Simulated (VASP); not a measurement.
# Ga2Pt (Fm-3m) in VASP: notebook

Ga2Pt is run at these levels: r2SCAN; tasks: single point, relaxation of cell and atoms.

Program: VASP 6.6.1. These are calculated values, not measurements. Logs are shortened: lines on timing, memory, paths and dates and some standing lists are left out, and cuts for length are marked.

**1. The cell of the first run**

Symmetry: Fm-3m, No. 225, cubic system. Conventional cell: a = 5.894 Å, b = 5.894 Å, c = 5.894 Å, α = 90.00°, β = 90.00°, γ = 90.00°. Ga (site symmetry -43m) has 4 Pt at 2.55 Å and 6 Ga at 2.95 Å within 3.4 Å. Within 3.4 Å of Pt (site symmetry m-3m) lie 8 Ga at 2.55 Å.

**2. Single point, r2SCAN**

File POSCAR:

```
Ga2Pt
1.0
    0.0000000000      2.9470645100      2.9470645100
    2.9470645100      0.0000000000      2.9470645100
    2.9470645100      2.9470645100      0.0000000000
Ga Pt
2 1
Direct
    0.2500000000      0.2500000000      0.2500000000
    0.7500000000      0.7500000000      0.7500000000
    0.0000000000      0.0000000000      0.0000000000
```

File INCAR.step1:

```
SYSTEM = Ga2Pt
PREC = Accurate
ENCUT = 520
ISMEAR = -1
SIGMA = 0.1
LREAL = .False.
LASPH = .True.
NELM = 60
NBANDS = 25
GGA = PE
ALGO = Normal
EDIFF = 1E-4
LWAVE = .True.
LCHARG = .False.
```

File INCAR.step2:

```
SYSTEM = Ga2Pt
PREC = Accurate
ENCUT = 520
EDIFF = 1E-6
ISMEAR = -1
SIGMA = 0.1
LREAL = .False.
LASPH = .True.
NELM = 60
ALGO = Normal
ISIF = 2
LWAVE = .False.
LCHARG = .False.
METAGGA = R2SCAN
LMIXTAU = .True.
NBANDS = 25
ISTART = 1
```

File KPOINTS:

```
regular mesh
0
Gamma
  10 10 10
  0 0 0
```

Potentials or basis: VASP PAW PBE potentials, release 64 (Ga_d, Pt).

The run is started by

```
cat potpaw_PBE.64/Ga_d/POTCAR potpaw_PBE.64/Pt/POTCAR > POTCAR
cp INCAR.step1 INCAR
mpirun -np 1 vasp_std > vasp.out
cp INCAR.step2 INCAR
mpirun -np 1 vasp_std > vasp.out
```

OUTCAR:

```text
SYSTEM = Ga2Pt
   PREC = Accurate
   ENCUT = 520
   EDIFF = 1E-6
   ISMEAR = -1
   LREAL = .False.
   LASPH = .True.
   NELM = 60
   ISIF = 2
   METAGGA = R2SCAN
   ISTART = 1

 ion  position               nearest neighbor table
   1  0.250  0.250  0.250-   3 2.55   3 2.55   3 2.55   3 2.55
   2  0.750  0.750  0.750-   3 2.55   3 2.55   3 2.55   3 2.55
   3  0.000  0.000  0.000-   2 2.55   2 2.55   2 2.55   1 2.55   2 2.55   1 2.55   1 2.55   1 2.55

  LATTYP: Found a face centered cubic cell.
 ALAT       =     5.8941290200

  Lattice vectors:

 A1 = (   0.0000000000,   2.9470645100,   2.9470645100)
 A2 = (   2.9470645100,   0.0000000000,   2.9470645100)
 A3 = (   2.9470645100,   2.9470645100,   0.0000000000)

Analysis of symmetry for initial positions (statically):
=====================================================================
 Subroutine PRICEL returns:
 Original cell was already a primitive cell.

 Routine SETGRP: Setting up the symmetry group for a
 face centered cubic supercell.

 Subroutine GETGRP returns: Found 48 space group operations
 (whereof 48 operations were pure point group operations)
 out of a pool of 48 trial point group operations.

The static configuration has the point symmetry O_h .

Analysis of symmetry for dynamics (positions and initial velocities):
=====================================================================
 Subroutine PRICEL returns:
 Original cell was already a primitive cell.

 Routine SETGRP: Setting up the symmetry group for a
 face centered cubic supercell.

 Subroutine GETGRP returns: Found 48 space group operations
 (whereof 48 operations were pure point group operations)
 out of a pool of 48 trial point group operations.

The dynamic configuration has the point symmetry O_h .

 Subroutine INISYM returns: Found 48 space group operations
 (whereof 48 operations are pure point group operations),
 and found     1 'primitive' translations

----------------------------------------------------------------------------------------

                                     Primitive cell

  volume of cell :      51.1916

  direct lattice vectors                    reciprocal lattice vectors
     0.000000000  2.947064510  2.947064510    -0.169660351  0.169660351  0.169660351
     2.947064510  0.000000000  2.947064510     0.169660351 -0.169660351  0.169660351
     2.947064510  2.947064510  0.000000000     0.169660351  0.169660351 -0.169660351

  length of vectors
     4.167778599  4.167778599  4.167778599     0.293860348  0.293860348  0.293860348

  position of ions in fractional coordinates (direct lattice)
     0.250000000  0.250000000  0.250000000
     0.750000000  0.750000000  0.750000000
     0.000000000  0.000000000  0.000000000

  ion indices of the primitive-cell ions
   primitive index   ion index
                 1           1
                 2           2
                 3           3

----------------------------------------------------------------------------------------

 KPOINTS: regular mesh

Automatic generation of k-mesh.
 Grid dimensions read from file:
 generate k-points for:   10   10   10

 Generating k-lattice:

  Cartesian coordinates                     Fractional coordinates (reciprocal lattice)
    -0.016966035  0.016966035  0.016966035     0.100000000  0.000000000  0.000000000
     0.016966035 -0.016966035  0.016966035     0.000000000  0.100000000  0.000000000
     0.016966035  0.016966035 -0.016966035     0.000000000  0.000000000  0.100000000

  Length of vectors
     0.029386035  0.029386035  0.029386035

  Shift w.r.t. Gamma in fractional coordinates (k-lattice)
     0.000000000  0.000000000  0.000000000

 Subroutine IBZKPT returns following result:
 ===========================================

 Found     47 irreducible k-points:

 Following reciprocal coordinates:
            Coordinates               Weight
  0.000000  0.000000  0.000000      1.000000
  0.100000  0.000000  0.000000      8.000000
  0.200000  0.000000  0.000000      8.000000
  0.300000  0.000000  0.000000      8.000000
  0.400000  0.000000  0.000000      8.000000
  0.500000  0.000000  0.000000      4.000000
[... 16 lines left out ...]
  0.300000  0.300000  0.000000      6.000000
  0.400000  0.300000  0.000000     24.000000
 [... further k-points ...]
   k-points           NKPTS =     47   k-points in BZ     NKDIM =     47   number of bands    NBANDS=     25
   number of dos      NEDOS =    301   number of ions     NIONS =      3
   total plane-waves  NPLWV =  32768
   dimension x,y,z NGX =    32 NGY =   32 NGZ =   32
   dimension x,y,z NGXF=    64 NGYF=   64 NGZF=   64
   ions per type =               2   1
   NGX,Y,Z   is equivalent  to a cutoff of  12.76, 12.76, 12.76 a.u.
   NGXF,Y,Z  is equivalent  to a cutoff of  25.53, 25.53, 25.53 a.u.
 SYSTEM =  Ga2Pt
   PREC   = accura    normal or accurate (medium, high low for compatibility)
   ISTART =      1    job   : 0-new  1-cont  2-samecut
   ICHARG =      0    charge: 1-file 2-atom 10-const
   ISPIN  =      1    spin polarized calculation?
   LNONCOLLINEAR =      F non collinear calculations
   LSORBIT =      F    spin-orbit coupling
   LASPH  =      T    aspherical Exc in radial PAW
   ENCUT  =  520.0 eV  38.22 Ry    6.18 a.u.   7.75  7.75  7.75*2*pi/ulx,y,z
   NELM   =     60;   NELMIN=  2; NELMDL=  0     # of ELM steps
   EDIFF  = 0.1E-05   stopping-criterion for ELM
   LREAL  =      F    real-space projection
[... 7 lines left out ...]
   TEBEG  =    0.0;   TEEND  =   0.0 temperature during run
   PSTRESS=    0.0 pullay stress
   NELECT =      36.0000    total number of electrons
   NUPDOWN=      -1.0000    fix difference up-down
   EMIN   =  10.00;   EMAX   =-10.00  energy-range for DOS
   EFERMI =   0.00;   METHOD = LEGACY
   ISMEAR =    -1;   SIGMA  =   0.10  broadening in eV -4-tet -1-fermi 0-gaus
   EFERMI_NEDOS =   21; number of points for ismear=-14 and -15
   IALGO  =     38    algorithm
   IMIX   =      4    mixing-type and parameters
     AMIX     =   0.40;   BMIX     =  1.00
     AMIX_MAG =   1.60;   BMIX_MAG =  1.00
  volume/ion in A,a.u.               =      17.06       115.15
  Fermi-wavevector in a.u.,A,eV,Ry     =   1.455826  2.751112 28.836572  2.119428
  Thomas-Fermi vector in A             =   2.572815
   LORBIT       =      0    0 simple, 1 ext, 2 COOP (PROOUT), +10 PAW based schemes
   METAGGA = R2SCAN    functional components
   LHFCALC =     F    Hartree Fock is set to
   AEXX    =    0.0000 exact exchange contribution
   IVDW    =     0    specifies the selected vdW correction
   LEPSILON=     F    determine dielectric tensor
   LRPA    =     F    only Hartree local field effects (RPA)
 non-spin polarized calculation
  energy-cutoff  :      520.00
  volume of cell :       51.19
 maximum number of plane-waves:      1411
   NGX = 15   NGY = 15   NGZ = 15

 number of electron      36.0000016 magnetization

 Free energy of the ion-electron system (eV)
  ---------------------------------------------------
  ext. energy  EPLUGINS =         0.00000000
  ---------------------------------------------------
  free energy    TOTEN  =       -76.29976484 eV

  energy without entropy =      -76.26635626  energy(sigma->0) =      -76.28306055

 E-fermi :   7.2380     XC(G=0): -12.8415

 val. band max:        7.1772824673   @ k =   0.3000   0.3000   0.0000
 cond. band min:       7.2851574737   @ k =   0.3000   0.2000   0.1000
 fundamental gap:      0.1078750064
 Fermi energy:         7.2379567848

 k-point     1 :       0.0000    0.0000    0.0000
  band No.  band energies     occupation
      1      -8.3622      2.00000
      2      -8.3622      2.00000
      3      -8.2471      2.00000
      4      -8.2471      2.00000
      5      -8.2471      2.00000
      6      -8.0637      2.00000
[... 17 lines left out ...]
     24      13.9157      0.00000
     25      13.9157      0.00000

 k-point     2 :       0.1000    0.0000    0.0000
  band No.  band energies     occupation
      1      -8.3511      2.00000
      2      -8.3511      2.00000
      3      -8.2503      2.00000
      4      -8.2427      2.00000
      5      -8.2427      2.00000
      6      -8.0679      2.00000
[... 17 lines left out ...]
     24      14.2170      0.00000
     25      14.2177      0.00000

 k-point     3 :       0.2000    0.0000    0.0000
  band No.  band energies     occupation
      1      -8.3192      2.00000
      2      -8.3192      2.00000
      3      -8.2533      2.00000
      4      -8.2299      2.00000
      5      -8.2299      2.00000
      6      -8.0801      2.00000
[... 17 lines left out ...]
     24      15.0128      0.00000
     25      15.3799      0.00000

 k-point     4 :       0.3000    0.0000    0.0000
  band No.  band energies     occupation
      1      -8.2702      2.00000
      2      -8.2702      2.00000
      3      -8.2459      2.00000
      4      -8.2101      2.00000
      5      -8.2101      2.00000
      6      -8.0995      2.00000
[... 17 lines left out ...]
     24      15.9117      0.00000
     25      16.7760      0.00000

 k-point     5 :       0.4000    0.0000    0.0000
  band No.  band energies     occupation
      1      -8.2257      2.00000
      2      -8.2101      2.00000
      3      -8.2101      2.00000
      4      -8.1857      2.00000
      5      -8.1857      2.00000
      6      -8.1238      2.00000
[... 17 lines left out ...]
     24      17.3308      0.00000
     25      18.1746      0.00000

 k-point     6 :       0.5000    0.0000    0.0000
  band No.  band energies     occupation
      1      -8.2096      2.00000
      2      -8.1695      2.00000
      3      -8.1695      2.00000
      4      -8.1504      2.00000
      5      -8.1504      2.00000
      6      -8.1491      2.00000
[... 17 lines left out ...]
     24      18.8760      0.00000
     25      18.9380      0.00000
[... 393 lines left out ...]
 k-point    21 :      -0.3000    0.2000    0.0000
  band No.  band energies     occupation
      1      -8.2746      2.00000
      2      -8.2425      2.00000
      3      -8.1911      2.00000
      4      -8.1694      2.00000
      5      -8.1520      2.00000
      6      -8.1512      2.00000
[... 17 lines left out ...]
     24      16.3838      0.00000
     25      17.0082      0.00000

 k-point    22 :      -0.2000    0.2000    0.0000
  band No.  band energies     occupation
      1      -8.3013      2.00000
      2      -8.2584      2.00000
      3      -8.2203      2.00000
      4      -8.2086      2.00000
      5      -8.1854      2.00000
      6      -8.1283      2.00000
[... 17 lines left out ...]
     24      15.7662      0.00000
     25      15.8263      0.00000

 k-point    23 :       0.3000    0.3000    0.0000
  band No.  band energies     occupation
      1      -8.3285      2.00000
      2      -8.3041      2.00000
      3      -8.2001      2.00000
      4      -8.1953      2.00000
      5      -8.1953      2.00000
      6      -8.1270      2.00000
[... 17 lines left out ...]
     24      16.0494      0.00000
     25      19.2680      0.00000

 k-point    24 :       0.4000    0.3000    0.0000
  band No.  band energies     occupation
      1      -8.3132      2.00000
      2      -8.3074      2.00000
      3      -8.1813      2.00000
      4      -8.1804      2.00000
      5      -8.1719      2.00000
      6      -8.1611      2.00000
[... 17 lines left out ...]
     24      16.5860      0.00000
     25      19.8455      0.00000

 [... further k-points ...]

------------------------ aborting loop because EDIFF is reached ----------------------------------------

  FORCE on cell =-STRESS in cart. coord.  units (eV):
  Direction    XX          YY          ZZ          XY          YZ          ZX
  --------------------------------------------------------------------------------------
  -------------------------------------------------------------------------------------
  Total        0.9984509      0.9984509      0.9984509      0.0000000      0.0000000      0.0000000
  in kB       31.2491622     31.2491622     31.2491622      0.0000000      0.0000000      0.0000000
  external PRESSURE =      31.2491622 kB  Pullay stress =       0.0000000 kB

 VOLUME and BASIS-vectors are now :
 -----------------------------------------------------------------------------
  energy-cutoff  :      520.00
  volume of cell :       51.19
      direct lattice vectors                 reciprocal lattice vectors
     0.000000000  2.947064510  2.947064510    -0.169660351  0.169660351  0.169660351
     2.947064510  0.000000000  2.947064510     0.169660351 -0.169660351  0.169660351
     2.947064510  2.947064510  0.000000000     0.169660351  0.169660351 -0.169660351

 POSITION                                       TOTAL-FORCE (eV/Angst)
 -----------------------------------------------------------------------------------
      1.47353      1.47353      1.47353        -0.000000     -0.000000     -0.000000
      4.42060      4.42060      4.42060         0.000000      0.000000      0.000000
      0.00000      0.00000      0.00000        -0.000000      0.000000     -0.000000
 -----------------------------------------------------------------------------------
    total drift:                               -0.000000     -0.000000      0.000000

  FREE ENERGIE OF THE ION-ELECTRON SYSTEM (eV)
  ---------------------------------------------------
  free  energy   TOTEN  =       -76.2997648378 eV

  energy  without entropy=      -76.2663562583  energy(sigma->0) =      -76.28306055
```

It took 4.5 min on 1 thread of Intel Xeon 8259CL, shared host; peak memory 0.22 GiB.

What came out:

```
Free energy            : -76.2998 eV
Pressure               : 3.1 GPa
Band gap on the k mesh : zero (bands 18 and 19 overlap by 7.42 eV)
```

Caveat: the cell stands under pressure; the PAW data sets were made with another functional, which shifts forces and pressure a little; spin-orbit coupling is left out, which moves the levels of the heavy elements.

**3. Single point, r2SCAN**

This run uses another cell than the first one, of 17.41 Å³/atom.

File POSCAR:

```
Ga2Pt
1.0
    0.0000000000      2.9669777100      2.9669777100
    2.9669777100      0.0000000000      2.9669777100
    2.9669777100      2.9669777100      0.0000000000
Ga Pt
2 1
Direct
    0.2500000000      0.2500000000      0.2500000000
    0.7500000000      0.7500000000      0.7500000000
    0.0000000000      0.0000000000      0.0000000000
```

File INCAR.step1:

```
SYSTEM = Ga2Pt
  PREC = Accurate
  ENCUT = 520
  ISMEAR = -1
  SIGMA = 0.1
  LREAL = .False.
  LASPH = .True.
  NELM = 60
  NBANDS = 25
  GGA = PE
  ALGO = Normal
  EDIFF = 1E-4
  LWAVE = .True.
  LCHARG = .False.
```

File INCAR.step2:

```
SYSTEM = Ga2Pt
  PREC = Accurate
  ENCUT = 520
  EDIFF = 1E-6
  ISMEAR = -1
  SIGMA = 0.1
  LREAL = .False.
  LASPH = .True.
  NELM = 60
  ALGO = Normal
  ISIF = 2
  LWAVE = .False.
  LCHARG = .False.
  METAGGA = R2SCAN
  LMIXTAU = .True.
  NBANDS = 25
  ISTART = 1
```

KPOINTS is that of step 2.

Potentials or basis: VASP PAW PBE potentials, release 64 (Ga_d, Pt).

The run is started by

```
cat potpaw_PBE.64/Ga_d/POTCAR potpaw_PBE.64/Pt/POTCAR > POTCAR
cp INCAR.step1 INCAR
mpirun -np 1 vasp_std > vasp.out
cp INCAR.step2 INCAR
mpirun -np 1 vasp_std > vasp.out
```

Run time: 4.2 min. Hardware: 1 thread of Intel Xeon 8259CL, shared host; peak memory 0.22 GiB.

Results (log left out):

| Property | Result |
| --- | --- |
| Free energy | -76.3103 eV |
| Pressure | 0.2 GPa |
| Band gap on the k mesh | zero (bands 18 and 19 overlap by 7.28 eV) |

Levels at points of the mesh, in eV from the Fermi level:
| k point | band 14 | band 15 | band 16 | band 17 | band 18 | band 19 | band 20 | band 21 | band 22 | band 23 |
| --- | --- | --- | --- | --- | --- | --- | --- | --- | --- | --- |
| (0.00, 0.00, 0.00) | -5.25 | -3.50 | -3.50 | 0.41 | 5.35 | 5.35 | 5.35 | 5.43 | 5.43 | 5.43 |
| (0.50, 0.00, 0.00) | -4.76 | -3.56 | -3.37 | -3.37 | 1.29 | 1.29 | 3.37 | 4.37 | 5.67 | 5.67 |
| (0.50, 0.50, 0.00) | -3.68 | -3.68 | -3.29 | -3.03 | -1.92 | -1.92 | 2.08 | 4.51 | 11.05 | 11.05 |

Caveat: the PAW data sets were made with another functional, which shifts forces and pressure a little; spin-orbit coupling is left out, which moves the levels of the heavy elements.

**4. Single point, r2SCAN**

This run uses another cell than the first one, of 17.76 Å³/atom.

File POSCAR:

```
Ga2Pt
1.0
    0.0000000000      2.9866271400      2.9866271400
    2.9866271400      0.0000000000      2.9866271400
    2.9866271400      2.9866271400      0.0000000000
Ga Pt
2 1
Direct
    0.2500000000      0.2500000000      0.2500000000
    0.7500000000      0.7500000000      0.7500000000
    0.0000000000      0.0000000000      0.0000000000
```

File INCAR.step1:

```
SYSTEM = Ga2Pt
PREC     = Accurate       ! precision mode
ENCUT    = 520            ! plane-wave cutoff, eV
ISMEAR   = -1             ! smearing method
SIGMA    = 0.1            ! smearing width, eV
LREAL    = .False.        ! projectors in reciprocal space
LASPH    = .True.         ! aspherical terms in the spheres
NELM     = 80             ! most SCF steps
NBANDS   = 25             ! bands
GGA      = PE             ! functional
ALGO     = Normal         ! electronic algorithm
EDIFF    = 1E-4           ! SCF threshold, eV
LWAVE    = .True.         ! write WAVECAR
LCHARG   = .False.        ! write CHGCAR
```

File INCAR.step2:

```
SYSTEM = Ga2Pt
PREC     = Accurate       ! precision mode
ENCUT    = 520            ! plane-wave cutoff, eV
EDIFF    = 1E-6           ! SCF threshold, eV
ISMEAR   = -1             ! smearing method
SIGMA    = 0.1            ! smearing width, eV
LREAL    = .False.        ! projectors in reciprocal space
LASPH    = .True.         ! aspherical terms in the spheres
NELM     = 80             ! most SCF steps
ALGO     = Normal         ! electronic algorithm
ISIF     = 2              ! what is computed and relaxed
LWAVE    = .False.        ! write WAVECAR
LCHARG   = .False.        ! write CHGCAR
METAGGA  = R2SCAN         ! meta-GGA
LMIXTAU  = .True.       
NBANDS   = 25             ! bands
ISTART   = 1
```

KPOINTS is that of step 3.

The run is started by

```
cat potpaw_PBE.64/Ga_d/POTCAR potpaw_PBE.64/Pt/POTCAR > POTCAR
cp INCAR.step1 INCAR
mpirun -np 1 vasp_std > vasp.out
cp INCAR.step2 INCAR
mpirun -np 1 vasp_std > vasp.out
```

It took 3.7 min on 1 thread of Intel Xeon 8259CL, shared host; peak memory 0.23 GiB.

It converged, with:

```yaml
Free_energy: -76.3031 eV
Pressure: -2.3 GPa
Band_gap_on_the_k_mesh: zero (bands 18 and 19 overlap by 7.14 eV)
```

Levels at points of the mesh, in eV from the Fermi level:
| k point | band 16 | band 17 | band 18 | band 19 | band 20 | band 21 |
| --- | --- | --- | --- | --- | --- | --- |
| (0.00, 0.00, 0.00) | -3.42 | 0.29 | 5.28 | 5.28 | 5.28 | 5.33 |
| (0.50, 0.00, 0.00) | -3.30 | -3.30 | 1.29 | 1.29 | 3.33 | 4.20 |
| (0.50, 0.50, 0.00) | -3.21 | -2.99 | -1.86 | -1.86 | 1.97 | 4.46 |

Caveat: the PAW data sets were made with another functional, which shifts forces and pressure a little; spin-orbit coupling is left out, which moves the levels of the heavy elements.

(Part 1 of 2 ends here.)

The gap in the log of VASP goes by the Fermi energy; the results here count the filled bands.